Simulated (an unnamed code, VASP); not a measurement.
YHg: VASP beside the unnamed code

```xyz
2
Lattice="3.6266 0.0000 0.0000 0.0000 3.6266 0.0000 0.0000 0.0000 3.6266" Properties=species:S:1:pos:R:3 pbc="T T T"
Y     1.8133    1.8133    1.8133
Hg    0.0000    0.0000    0.0000
```

Alike in both runs: functional LDA; k mesh 8 × 8 × 8; occupations methfessel-paxton of order 1, width 0.1 eV; no spin polarisation.

The unnamed code relaxed the structure, and its values are those at the end. VASP's run is a single point on that final structure, the one shown.

```csv
,VASP,unnamed code
version,VASP 6.6.1,unnamed code
potentials or method,"VASP PAW LDA potentials, release 64 (Y_sv, Hg)","plane waves, PAW"
plane-wave cutoff (eV),500,420
valence electrons in the cell,23,31
```

|  | VASP | unnamed code | unnamed code less VASP |
| --- | --- | --- | --- |
| pressure (GPa) | 0.3 | 0.0 | -0.26 |

LDA's correlation is that of Perdew and Zunger in VASP and of Perdew and Wang (1992) in the unnamed code. VASP's potentials hold 23 valence electrons a cell and the unnamed code's 31, so a difference there can come from the potentials and not from the codes.

Spin-orbit coupling is off throughout.
